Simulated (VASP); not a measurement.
# ZrNbN2 (R-3m) in VASP: single point with PBEsol

Aim: the single point of ZrNbN2 with PBEsol.

All numbers are computed with VASP 6.6.1; they aren't measurements. Logs are shortened: lines on timing, memory, paths and dates and some standing lists are left out, and cuts for length are marked.

## (1) The cell of the first run

Symmetry: R-3m, No. 166, trigonal system. Conventional cell: a = 3.223 Å, b = 3.223 Å, c = 15.518 Å, α = 90.00°, β = 90.00°, γ = 120.00°. Zr (site symmetry -3m) has 6 N at 2.27 Å within 3.0 Å. Nb (site symmetry -3m) has 6 N at 2.26 Å within 3.0 Å. N (site symmetry 3m) has 3 Nb at 2.26 Å and 3 Zr at 2.27 Å within 3.0 Å.

## (2) Single point, PBEsol

INCAR reads:

```
ALGO = Normal
EDIFF = 1E-6
ENCUT = 520
GGA = PS
ISIF = 2
ISMEAR = 1
LASPH = True
LCHARG = True
LELF = True
LREAL = False
LVHAR = True
LWAVE = False
NBANDS = 26
NELM = 80
PREC = Accurate
SIGMA = 0.15
```

KPOINTS reads:

```
k-points
0
Gamma
  8 8 8
```

POSCAR reads:

```
ZrNbN2
1.0
    1.6116010000      0.9304580000      5.1727030000
   -1.6116010000      0.9304580000      5.1727030000
    0.0000000000     -1.8609170000      5.1727030000
Zr Nb N
1 1 2
Direct
    0.5000000000      0.5000000000      0.5000000000
    0.0000000000      0.0000000000      0.0000000000
    0.7492170000      0.7492170000      0.7492170000
    0.2507830000      0.2507830000      0.2507830000
```

Potentials or basis: VASP PAW PBE potentials, release 64 (Zr_sv, Nb_sv, N).

On the command line:

```sh
$ cat potpaw_PBE.64/Zr_sv/POTCAR potpaw_PBE.64/Nb_sv/POTCAR potpaw_PBE.64/N/POTCAR > POTCAR
$ mpirun -np 1 vasp_std > vasp.out
```

OUTCAR:

```text
EDIFF = 1E-6
   ENCUT = 520
   GGA = PS
   ISIF = 2
   ISMEAR = 1
   LASPH = True
   LREAL = False
   NELM = 80
   PREC = Accurate

 ion  position               nearest neighbor table
   1  0.500  0.500  0.500-   4 2.27   4 2.27   3 2.27   3 2.27   4 2.27   3 2.27   2 3.19   2 3.19
                             2 3.19   2 3.19   2 3.19   2 3.19
   2  0.000  0.000  0.000-   3 2.26   3 2.26   4 2.26   4 2.26   3 2.26   4 2.26   1 3.19   1 3.19
                             1 3.19   1 3.19   1 3.19   1 3.19
   3  0.749  0.749  0.749-   2 2.26   2 2.26   2 2.26   1 2.27   1 2.27   1 2.27
   4  0.251  0.251  0.251-   2 2.26   2 2.26   2 2.26   1 2.27   1 2.27   1 2.27

  LATTYP: Found a trigonal (rhomboedric) cell.
 ALAT       =     5.4972598810
 COS(alpha) =     0.8281092357

  Lattice vectors:

 A1 = (   1.6116010000,   0.9304580000,   5.1727030000)
 A2 = (  -1.6116010000,   0.9304580000,   5.1727030000)
 A3 = (   0.0000000000,  -1.8609170000,   5.1727030000)

Analysis of symmetry for initial positions (statically):
=====================================================================
 Subroutine PRICEL returns:
 Original cell was already a primitive cell.

 Routine SETGRP: Setting up the symmetry group for a
 trigonal (rhombohedral) supercell.

 Subroutine GETGRP returns: Found 12 space group operations
 (whereof 12 operations were pure point group operations)
 out of a pool of 12 trial point group operations.

The static configuration has the point symmetry D_3d.

Analysis of symmetry for dynamics (positions and initial velocities):
=====================================================================
 Subroutine PRICEL returns:
 Original cell was already a primitive cell.

 Routine SETGRP: Setting up the symmetry group for a
 trigonal (rhombohedral) supercell.

 Subroutine GETGRP returns: Found 12 space group operations
 (whereof 12 operations were pure point group operations)
 out of a pool of 12 trial point group operations.

The dynamic configuration has the point symmetry D_3d.

 Subroutine INISYM returns: Found 12 space group operations
 (whereof 12 operations are pure point group operations),
 and found     1 'primitive' translations

----------------------------------------------------------------------------------------

                                     Primitive cell
[... 93 lines left out ...]
   ENCUT  =  520.0 eV  38.22 Ry    6.18 a.u.  10.22 10.22 10.22*2*pi/ulx,y,z
   NELM   =     80;   NELMIN=  2; NELMDL= -5     # of ELM steps
   EDIFF  = 0.1E-05   stopping-criterion for ELM
   LREAL  =      F    real-space projection
   EDIFFG = 0.1E-04   stopping-criterion for IOM
   NSW    =      0    number of steps for IOM
   IBRION =     -1    ionic relax: 0-MD 1-quasi-New 2-CG
   NFREE  =      0    steps in history (QN), initial steepest desc. (CG)
   ISIF   =      2    stress and relaxation
   ISYM   =      2    0-nonsym 1-usesym 2-fastsym
   POTIM  = 0.5000    time-step for ionic-motion
   TEBEG  =    0.0;   TEEND  =   0.0 temperature during run
   PSTRESS=    0.0 pullay stress
   NELECT =      35.0000    total number of electrons
   NUPDOWN=      -1.0000    fix difference up-down
   EMIN   =  10.00;   EMAX   =-10.00  energy-range for DOS
   EFERMI =   0.00;   METHOD = LEGACY
   ISMEAR =     1;   SIGMA  =   0.15  broadening in eV -4-tet -1-fermi 0-gaus
   EFERMI_NEDOS =   21; number of points for ismear=-14 and -15
   IALGO  =     38    algorithm
   IMIX   =      4    mixing-type and parameters
     AMIX     =   0.40;   BMIX     =  1.00
     AMIX_MAG =   1.60;   BMIX_MAG =  1.00
  volume/ion in A,a.u.               =      11.63        78.52
  Fermi-wavevector in a.u.,A,eV,Ry     =   1.488755  2.813338 30.155817  2.216390
  Thomas-Fermi vector in A             =   2.601749
   LORBIT       =      0    0 simple, 1 ext, 2 COOP (PROOUT), +10 PAW based schemes
   GGA     = PS    functional components
   LHFCALC =     F    Hartree Fock is set to
   AEXX    =    0.0000 exact exchange contribution
   IVDW    =     0    specifies the selected vdW correction
   LEPSILON=     F    determine dielectric tensor
   LRPA    =     F    only Hartree local field effects (RPA)
 non-spin polarized calculation
 Methfessel and Paxton  Order N= 1 SIGMA  =   0.15
  energy-cutoff  :      520.00
  volume of cell :       46.54
 maximum number of plane-waves:      1267
 NGX is ok and might be reduce to    42
   NGX = 21   NGY = 21   NGZ = 21

 number of electron      35.0000000 magnetization

 Free energy of the ion-electron system (eV)
  ---------------------------------------------------
  ext. energy  EPLUGINS =         0.00000000
  ---------------------------------------------------
  free energy    TOTEN  =       -43.42283639 eV

  energy without entropy =      -43.42120136  energy(sigma->0) =      -43.42229138

 E-fermi :  12.3720     XC(G=0): -12.9498

 val. band max:       12.3719287047   @ k =   0.3750   0.2500   0.2500
 cond. band min:      12.3803847646   @ k =  -0.1250   0.1250   0.1250
 fundamental gap:      0.0084560599
 Fermi energy:        12.3720011650

 k-point     1 :       0.0000    0.0000    0.0000
  band No.  band energies     occupation
      1     -43.7103      2.00000
      2     -37.2070      2.00000
      3     -19.9391      2.00000
      4     -19.5877      2.00000
      5     -19.5877      2.00000
      6     -15.4929      2.00000
[... 685 lines left out ...]
     25      16.3525      0.00000
     26      19.3757      0.00000

 [... further k-points ...]

------------------------ aborting loop because EDIFF is reached ----------------------------------------

  FORCE on cell =-STRESS in cart. coord.  units (eV):
  Direction    XX          YY          ZZ          XY          YZ          ZX
  --------------------------------------------------------------------------------------
  -------------------------------------------------------------------------------------
  Total       -3.9991404     -3.9991409     -3.0120611     -0.0000000      0.0000002      0.0000000
  in kB     -137.6746500   -137.6746684   -103.6933995     -0.0000000      0.0000067      0.0000000
  external PRESSURE =    -126.3475726 kB  Pullay stress =       0.0000000 kB

 VOLUME and BASIS-vectors are now :
 -----------------------------------------------------------------------------
  energy-cutoff  :      520.00
  volume of cell :       46.54
      direct lattice vectors                 reciprocal lattice vectors
     1.611601000  0.930458000  5.172703000     0.310250490  0.179123192  0.064440853
    -1.611601000  0.930458000  5.172703000    -0.310250490  0.179123192  0.064440853
     0.000000000 -1.860917000  5.172703000     0.000000000 -0.358246384  0.064440818

 POSITION                                       TOTAL-FORCE (eV/Angst)
 -----------------------------------------------------------------------------------
      0.00000     -0.00000      7.75905        -0.000000      0.000000     -0.000000
      0.00000      0.00000      0.00000         0.000000      0.000000     -0.000000
      0.00000     -0.00000     11.62643         0.000000      0.000000     -0.155241
      0.00000     -0.00000      3.89168         0.000000     -0.000000      0.155241
 -----------------------------------------------------------------------------------
    total drift:                                0.000000      0.000000      0.000000

  FREE ENERGIE OF THE ION-ELECTRON SYSTEM (eV)
  ---------------------------------------------------
  free  energy   TOTEN  =       -43.4228363872 eV

  energy  without entropy=      -43.4212013576  energy(sigma->0) =      -43.42229138
```

OSZICAR:

```text
N       E                     dE             d eps       ncg     rms          rms(c)
DAV:   1     0.334951678737E+03    0.33495E+03   -0.18824E+04  3380   0.137E+03
DAV:   2    -0.242482679004E+02   -0.35920E+03   -0.34583E+03  4098   0.461E+02
DAV:   3    -0.485239514112E+02   -0.24276E+02   -0.23899E+02  5790   0.106E+02
DAV:   4    -0.499604762628E+02   -0.14365E+01   -0.14311E+01  5036   0.199E+01
DAV:   5    -0.499965519125E+02   -0.36076E-01   -0.36057E-01  4980   0.300E+00    0.267E+01
DAV:   6    -0.439988850697E+02    0.59977E+01   -0.29930E+01  4680   0.344E+01    0.109E+01
DAV:   7    -0.435867055012E+02    0.41218E+00   -0.50339E+00  5548   0.142E+01    0.717E+00
DAV:   8    -0.434581607924E+02    0.12854E+00   -0.13082E+00  4934   0.589E+00    0.392E+00
DAV:   9    -0.434234735107E+02    0.34687E-01   -0.18717E-01  4640   0.252E+00    0.759E-01
DAV:  10    -0.434227418225E+02    0.73169E-03   -0.18835E-02  4814   0.946E-01    0.488E-01
DAV:  11    -0.434228634720E+02   -0.12165E-03   -0.23537E-03  4034   0.427E-01    0.587E-02
DAV:  12    -0.434228389865E+02    0.24485E-04   -0.17157E-04  4870   0.122E-01    0.480E-02
DAV:  13    -0.434228368723E+02    0.21142E-05   -0.83460E-06  5050   0.185E-02    0.251E-02
DAV:  14    -0.434228363872E+02    0.48512E-06   -0.28077E-06  3322   0.126E-02
   1 F= -.43422836E+02 E0= -.43422291E+02  d E =-.163503E-02
```

It took 3 min on 1 thread of Intel Xeon Platinum 8259CL at 2.50GHz (Skylake/Cascade Lake), shared host; peak memory 0.3 GiB.

Results:

```yaml
Free_energy: -43.4228 eV
Pressure: -12.6 GPa
Largest_force: 0.155 eV/Å
Band_gap_on_the_k_mesh: zero (an odd number of electrons rules out a gap without spin polarisation)
```

Forces on the atoms (eV/Å):
```
Zr   0.000  0.000  0.000
Nb   0.000  0.000  0.000
N    0.000  0.000 -0.155
N    0.000  0.000  0.155
```

Stress tensor (GPa, compression positive):
```
-13.77   0.00   0.00
  0.00 -13.77   0.00
  0.00   0.00 -10.37
```

Levels at points of the mesh, in eV from the Fermi level:
| k point | band 13 | band 14 | band 15 | band 16 | band 17 | band 18 | band 19 | band 20 | band 21 | band 22 |
| --- | --- | --- | --- | --- | --- | --- | --- | --- | --- | --- |
| (0.00, 0.00, 0.00) | -6.29 | -2.92 | -2.92 | -2.83 | -1.33 | -1.33 | -1.06 | 0.64 | 0.64 | 2.43 |
| (0.50, 0.00, 0.00) | -5.58 | -5.44 | -5.18 | -5.03 | -1.39 | -0.67 | 1.82 | 1.98 | 3.40 | 3.61 |
| (0.50, 0.50, 0.00) | -6.08 | -5.09 | -4.13 | -3.54 | -3.45 | 1.63 | 1.84 | 2.35 | 2.53 | 3.90 |
| (0.50, 0.50, 0.50) | -5.29 | -5.29 | -4.94 | -4.94 | -0.34 | -0.34 | -0.32 | 0.45 | 0.90 | 0.90 |

Caveat: the cell stands under tension; the PAW data sets were made with another functional, which shifts forces and pressure a little.
